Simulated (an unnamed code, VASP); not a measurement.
# SiO2 in two plane-wave programs, part 3 of 3

Wanted: the spread between two codes on one cell, functional and k mesh. The cell is taken from a series of runs on this material, whose earlier steps may have relaxed, scaled, displaced or heated it; both programs get it as it stands.

VASP 6.6.1 and the unnamed code.

So far: The starting structure; VASP: zone-centre phonons, PBE.

## 3. The unnamed code: zone-centre phonons, PBE

Level of this step: the unnamed code beside VASP: Kohn-Sham DFT, plane waves, PBE (unnamed code).

The unnamed code runs on its PAW soft_1 files.

The same cell, functional and mesh now go to the unnamed code, which takes its cutoff from its data sets.

The input, input.yaml:

```yaml
crystal:
  lattice:
    - [4.2005245897, 0.0, 0.0]
    - [0.0, 4.2005245897, 0.0]
    - [0.0, 0.0, 2.6806046255]
  atoms:
    - { symbol: O, position: [0.693936095, 0.693936095, 0.0] }
    - { symbol: O, position: [0.193936095, 0.806063905, 0.5] }
    - { symbol: O, position: [0.306063905, 0.306063905, 0.0] }
    - { symbol: O, position: [0.806063905, 0.193936095, 0.5] }
    - { symbol: Si, position: [0.5, 0.5, 0.5] }
    - { symbol: Si, position: [0.0, 0.0, 0.0] }
kpoints:
  mp_grid: { grid: [8, 8, 8] }
hamiltonian:
  xc: pbe
  pseudopotentials: { kind: paw, paw: { folder: soft_1 } }
scf:
  occupations: { method: fixed }
output:
  eigenvalues: true
phonons:
  method: dfpt
  dielectric: true
  rigid_motions: translations
```

Launch:

```
$ dft run input.yaml --threads 4 --pin off --max-ram 16384MiB --backend cpu --events-out ev --progress --plain --runs-dir out
```

Numbers of over 12 decimals in the logs are rounded to 6 here.

Log:

```text
Engine: dft, x86_64-unknown-linux-gnu
Pseudopotentials: kind: paw
Pseudopotential: O, paw, valence charge 6, recommended cutoff 420 eV (normal), soft_1/O.paw
Pseudopotential: Si, paw, valence charge 4, recommended cutoff 420 eV (normal), soft_1/Si.paw
Functional definition: PBE
  parameter kappa = 0.804
  parameter beta = 0.066725
  exchange = pbe_x(kappa = kappa, mu = beta*pi^2/3)
  correlation = pbe_c(beta = beta)
Crystal: 6 atoms, lattice volume = 47.298 Å³
Basis set: ecut = 420 eV, 917 PW (Γ), exchange–correlation on 60×60×36 points (8 copies of the dense FFT grid, shifted against one another)
Bands: 22, of which v1, the nominal top of the filled ones, is band 16 counted from 1 (15 counted from 0)
Symmetry: 16 space group operations
k-points: 260 of 512 (irreducible under 1 space group operation, time reversal used)
Non-local potential: O, projectors of the file, l = 0: 2, l = 1: 2, l = 2: 1
Non-local potential: Si, projectors of the file, l = 0: 2, l = 1: 2, l = 2: 1
PAW form: soft (Blöchl's): semilocal exchange-correlation on the pseudo side does not see the compensation charge
PAW one-centre angular grid: O, 110 points (default); XC on 64 Gauss nodes
PAW one-centre angular grid: Si, 110 points (default); XC on 64 Gauss nodes
Initial density: superposition of atomic densities (chi_scale 0.1, normalization cell, long waves kept (reshape's long-wave potential 0.00 eV rms))
Initial wavefunctions: pseudopotential atomic-orbital guess
Functional: x = pbe(κ = 0.804, μ = 0.219515), c = pbe(β = 0.066725)
SCF iter   1: F=—  HF=-3549.210907 eV  |F-HF|=—  |Δ(HF+E_count)|=         —  Δρ=1.46e-1  dr2=8.21e0  ethr=3.10e-3  ⟨swp⟩=4.2  Hψ=25648  notcnv=0  defer=1025
preconditioner: auto → none  [insulator: Δε(μ)=6.481 eV  Ē_g=19.449 eV  n_scr=10 (ndim 8)  ℏωp=30.5 eV  f_vac=0.000  ε∞_Penn≈3.5]
SCF iter   2: F=—  HF=-3547.148126 eV  |F-HF|=—  |Δ(HF+E_count)|=    2.06e0  Δρ=6.59e-2  dr2=7.59e-1  ethr=3.10e-3  ⟨swp⟩=3.3  Hψ=14439  notcnv=0  defer=970
SCF iter   3: F=—  HF=-3546.995898 eV  |F-HF|=—  |Δ(HF+E_count)|=   1.52e-1  Δρ=2.36e-2  dr2=9.43e-2  ethr=2.37e-3  ⟨swp⟩=2.5  Hψ=10799  notcnv=0  defer=1016
SCF iter   4: F=—  HF=-3547.027237 eV  |F-HF|=—  |Δ(HF+E_count)|=   3.13e-2  Δρ=1.69e-3  dr2=5.63e-4  ethr=2.95e-4  ⟨swp⟩=2.1  Hψ=6352  notcnv=0  defer=1040
SCF iter   5: F=—  HF=-3547.027734 eV  |F-HF|=—  |Δ(HF+E_count)|=   4.97e-4  Δρ=2.28e-4  dr2=7.10e-6  ethr=1.76e-6  ⟨swp⟩=2.1  Hψ=9655  notcnv=0  defer=1040
SCF iter   6: F=—  HF=-3547.027749 eV  |F-HF|=—  |Δ(HF+E_count)|=   1.49e-5  Δρ=2.45e-5  dr2=2.31e-7  ethr=2.22e-8  ⟨swp⟩=2.0  Hψ=9396  notcnv=0  defer=513
SCF iter   7: F=—  HF=-3547.027748 eV  |F-HF|=—  |Δ(HF+E_count)|=   1.68e-7  Δρ=3.62e-6  dr2=2.82e-9  ethr=7.21e-10  ⟨swp⟩=2.0  Hψ=8627  notcnv=0  defer=457
SCF iter   8: F=-3547.027748 eV  HF=-3547.027748 eV  |F-HF|=6.23e-11  |Δ(HF+E_count)|=   3.43e-9  Δρ=4.73e-7  dr2=6.87e-11  ethr=1.00e-12  ⟨swp⟩=13.9  Hψ=41763  notcnv=0
SCF 1 converged in 8 iterations: F = -3547.027748 eV  dr2 = 6.87e-11
  greatest PAW one-centre occupation: 0.859 electrons in one spin orbital (limit 2), on the O atom at site 3 (counted from 0), in its partial waves of l = 0
DFPT response loops at Γ: preconditioner auto → none (the input reference at scf.mixing.eps_inf says where Resta's filter doesn't serve); β = 0.50; Broyden in place of MSR1
── the response to a field inside a basis, on 8×8×8 k-points: an SCF that follows is theirs, and a resumed run solves both again ──
Bands: 17, of which v1, the nominal top of the filled ones, is band 16 counted from 1 (15 counted from 0)
k-points: 40 of 512
Initial density: handed on by an earlier stage of this run
Initial wavefunctions: pseudopotential atomic-orbital guess (no wavefunctions were taken with the density)
Eigensolver: Dense (40 Hₖ)
SCF iter   1: F=—  HF=-3547.023826 eV  |F-HF|=—  |Δ(HF+E_count)|=         —  Δρ=3.97e-4  dr2=1.30e-5  ethr=1.00e-1
preconditioner: auto → none  [insulator: Δε(μ)=5.780 eV  Ē_g=16.063 eV  n_scr=10 (ndim 8)  ℏωp=30.5 eV  f_vac=0.000  ε∞_Penn≈4.6]
SCF iter   2: F=—  HF=-3547.023830 eV  |F-HF|=—  |Δ(HF+E_count)|=   3.89e-6  Δρ=1.65e-4  dr2=3.13e-6  ethr=4.08e-8
SCF iter   3: F=—  HF=-3547.023832 eV  |F-HF|=—  |Δ(HF+E_count)|=   2.01e-6  Δρ=6.82e-5  dr2=5.24e-7  ethr=9.77e-9
SCF iter   4: F=-3547.023832 eV  HF=-3547.023832 eV  |F-HF|=2.93e-9  |Δ(HF+E_count)|=   1.32e-7  Δρ=4.74e-6  dr2=3.63e-9  ethr=1.64e-9
SCF 1 converged in 4 iterations: F = -3547.023832 eV  dr2 = 3.63e-9
  greatest PAW one-centre occupation: 0.859 electrons in one spin orbital (limit 2), on the O atom at site 1 (counted from 0), in its partial waves of l = 0
DFPT response loops at Γ: mixed as the last ones told, above
SCF converged after 8 iterations
Free energy (F): -3547.027748 eV
Harris-Foulkes:  -3547.027748 eV  (|F-HF|=6.23e-11)
Internal energy: -3547.027748 eV  (E = F + TS)
E sigma→0 (E₀):  -3547.027748 eV
Fermi energy:    10.297474 eV
--- Per-component energies (eV) ---
  E_band       = 59.458140
  E_kinetic    = 786.346351
  E_local      = -1214.010541  (includes V_loc(G=0)·N_el)
  E_nonlocal   = 249.641963
  E_hartree    = 444.583771
  E_xc         = -405.068713
  E_vxc        = -469.600007  (∫ρ·V_xc dr)
  E_paw        = -1678.207729  (= ΣΔE_a)
  E_vpaw       = -182.090299  (= ΣTr[D̂ρ^β])
  E_aug_tail   = 0.003187  (compensation charges beyond the density's cutoff)
  E_ewald      = -1730.316037
  E_smearing   = -0.000000  (= −TS)
  E_closure    = -0.000000  (closes the sum)
  Σ components = -3547.027748   (vs F -3547.027748, Δ=0.00e0)
--- Band table (eV; the first three rows and the last of 260) ---
  k-point 0: bands = [... 12 lower, 7.7994, 9.4253, 9.4253, 10.2975, 15.6457, 16.9748, 18.6988, 18.6988, ... 2 higher]
  k-point 1: bands = [... 12 lower, 7.0771, 9.2778, 9.2778, 10.1134, 16.3812, 18.0377, 19.5755, 19.5755, ... 2 higher]
  k-point 2: bands = [... 12 lower, 5.9198, 8.8113, 8.8113, 9.5287, 17.5652, 20.0085, 20.4202, 21.4236, ... 2 higher]
  k-point 259: bands = [... 12 lower, 8.5631, 8.5631, 8.7753, 8.7753, 17.3250, 17.3250, 21.2161, 21.2161, ... 2 higher]
--- Phonons (Γ-DFPT): 4 representative perturbations + reference, on 260 of 512 k-points (Σ response iterations 12) ---
  k mesh reduced under 1 symmetry operation, with k and −k counted as one. Each operation leaves every solved perturbation unchanged. A smaller set is not considered because the run solves the response to a homogeneous field
  ASR residual: 2.282e-4 → 0.000e0 eV/Å²; symmetrization residual: 1.329e-6 eV/Å²
  ASR residual per site (eV/Å²): 1.24e-4 1.24e-4 1.24e-4 1.24e-4 2.28e-4 2.28e-4
  Γ frequencies (cm⁻¹): 0.00 0.00 0.00 215.87 375.16 446.11 446.11 561.12 561.12 570.89 570.89 583.16 641.16 736.72 740.66 809.81 809.81 929.45
  ε∞ (high-frequency dielectric tensor):
        3.396558     0.000000     0.000000
        0.000000     3.396558     0.000000
        0.000000     0.000000     3.577407
  ε⁰ (static dielectric tensor: ions relaxed, cell fixed):
       11.988947    -0.000000     0.000000
       -0.000000    11.988947     0.000000
        0.000000     0.000000     9.248953
  ε⁰ − ε∞ (ionic part):
        8.592389    -0.000000     0.000000
       -0.000000     8.592389     0.000000
        0.000000     0.000000     5.671546
  softest optical mode at Γ: 215.87 cm⁻¹; the repairs (sum rule, projections) moved no ω² at Γ by more than (1.70 cm⁻¹)²
  Born effective charges Z* (e; rows j = field, columns β = displacement):
    site 0:
        -1.91770   -0.59834    0.00000
        -0.59834   -1.91770    0.00000
         0.00000    0.00000   -2.04693
    site 1:
        -1.91770    0.59834    0.00000
         0.59834   -1.91770    0.00000
         0.00000    0.00000   -2.04693
    site 2:
        -1.91770   -0.59834    0.00000
        -0.59834   -1.91770    0.00000
         0.00000    0.00000   -2.04693
    site 3:
        -1.91770    0.59834    0.00000
         0.59834   -1.91770    0.00000
         0.00000    0.00000   -2.04693
    site 4:
         3.83540   -0.39204    0.00000
        -0.39204    3.83540    0.00000
         0.00000    0.00000    4.09385
    site 5:
[...]
Z* charge neutrality: 2.073e-3 e pre-enforcement
  solved inside a basis spanned on kpoints, on 8×8×8 k-points, its susceptibility summed on 8×8×12: ε∞ is read to err by 8.4e-3, Z* by 1.5e-2 e (field_mesh: kpoints solves on kpoints); Z* is corrected for what the basis lacks
  optical modes at Γ without the LO–TO term, one row a degenerate level:
      ω (cm⁻¹)  modes    IR ((D/Å)²/amu)
[...]
optical modes at Γ + LO–TO along q̂ = [1.0000, 0.0000, 0.0000]:
      ω (cm⁻¹)  modes    IR ((D/Å)²/amu)
[...]
optical modes at Γ + LO–TO along q̂ = [0.0000, 1.0000, 0.0000]:
      ω (cm⁻¹)  modes    IR ((D/Å)²/amu)
[...]
optical modes at Γ + LO–TO along q̂ = [0.0000, 0.0000, 1.0000]:
      ω (cm⁻¹)  modes    IR ((D/Å)²/amu)
[...]
561.12      2             7.0374
        570.89      2             0.0000
        583.16      1             0.0000
        736.72      1             0.0000
        740.66      1             0.0000
        809.81      2            24.3549
        929.45      1             0.0000
       1030.92      1            51.7024
```

Elapsed: 58 s, on 4 threads of Intel Xeon Platinum 8259CL at 2.50GHz (Skylake/Cascade Lake), shared host; peak memory 1.3 GiB.

The column dr2 measures how far the density is from self-consistency, as an energy; F and HF (Harris–Foulkes) agree once it is small.

## 4. Comparison

Known differences besides the potentials themselves: fixed occupations in the unnamed code, narrow Gaussian smearing in VASP; VASP's response is taken on the typed mesh, the unnamed code refines its own for the field response alone; the cutoff is 420 eV in the unnamed code and 600 eV in VASP; VASP's log repeats an internal error in its field response. Total energies have different zeros and are not compared.

Both answers:

| quantity | unnamed code | VASP | difference |
| --- | --- | --- | --- |
| ε∞ xx | 3.40 | 3.38 | +0.53 % |
| ε∞ yy | 3.40 | 3.38 | +0.53 % |
| ε∞ zz | 3.58 | 3.56 | +0.58 % |
| Born charge of O1 (mean of the diagonal) (e) | -1.96 | -1.95 | -0.01 |
| Born charge of Si5 (mean of the diagonal) (e) | 3.92 | 3.89 | +0.03 |
| optical mode 1 (cm⁻¹) | 215.9 | 217.9 | -0.94 % |
| optical mode 2 (cm⁻¹) | 375.2 | 377.5 | -0.61 % |
| optical mode 3 to 4 (cm⁻¹) | 446.1 | 449.5 | -0.75 % |
| optical mode 5 to 6 (cm⁻¹) | 561.1 | 563.0 | -0.33 % |
| optical mode 7 to 8 (cm⁻¹) | 570.9 | 574.1 | -0.55 % |
| optical mode 9 (cm⁻¹) | 583.2 | 586.5 | -0.57 % |
| optical mode 10 (cm⁻¹) | 641.2 | 645.8 | -0.71 % |
| optical mode 11 (cm⁻¹) | 736.7 | 738.4 | -0.23 % |
| optical mode 12 (cm⁻¹) | 740.7 | 745.0 | -0.59 % |
| optical mode 13 to 14 (cm⁻¹) | 809.8 | 811.3 | -0.18 % |
| optical mode 15 (cm⁻¹) | 929.5 | 931.2 | -0.19 % |

Modes are paired by rising frequency, not by their patterns, so a pair may set unlike modes beside each other; they are those without the splitting of longitudinal modes.

## 5. Results

- r.m.s. difference of the optical zone-centre modes, each program's sorted by frequency (zone-centre phonons, PBE): 2.8 cm⁻¹
- difference in optical mode 1 (zone-centre phonons, PBE): -0.9 %

The r.m.s. difference of the optical zone-centre modes, each program's sorted by frequency is 2.8 cm⁻¹ (zone-centre phonons, PBE). Among the rows given in per cent, the largest difference of the zone-centre phonons, PBE pair is in optical mode 1, -0.9 %. How closely two codes agree says nothing of how well the functional describes the real material.

[Lines on the potential files, build, host, timing and source positions are cut from VASP's logs without a mark.]

[Logs are printed without paths, hosts, clocks, repeated set-up lines and the standing remarks that a program may print on its own settings, such as how far it seeks lower states.]

[Hosts, paths, dates, database ids (printed as entryN), source tags and the programs' standing remarks are cut or masked in the printed files.]

[VASP runs that did not converge can be left out without a line of their own.]
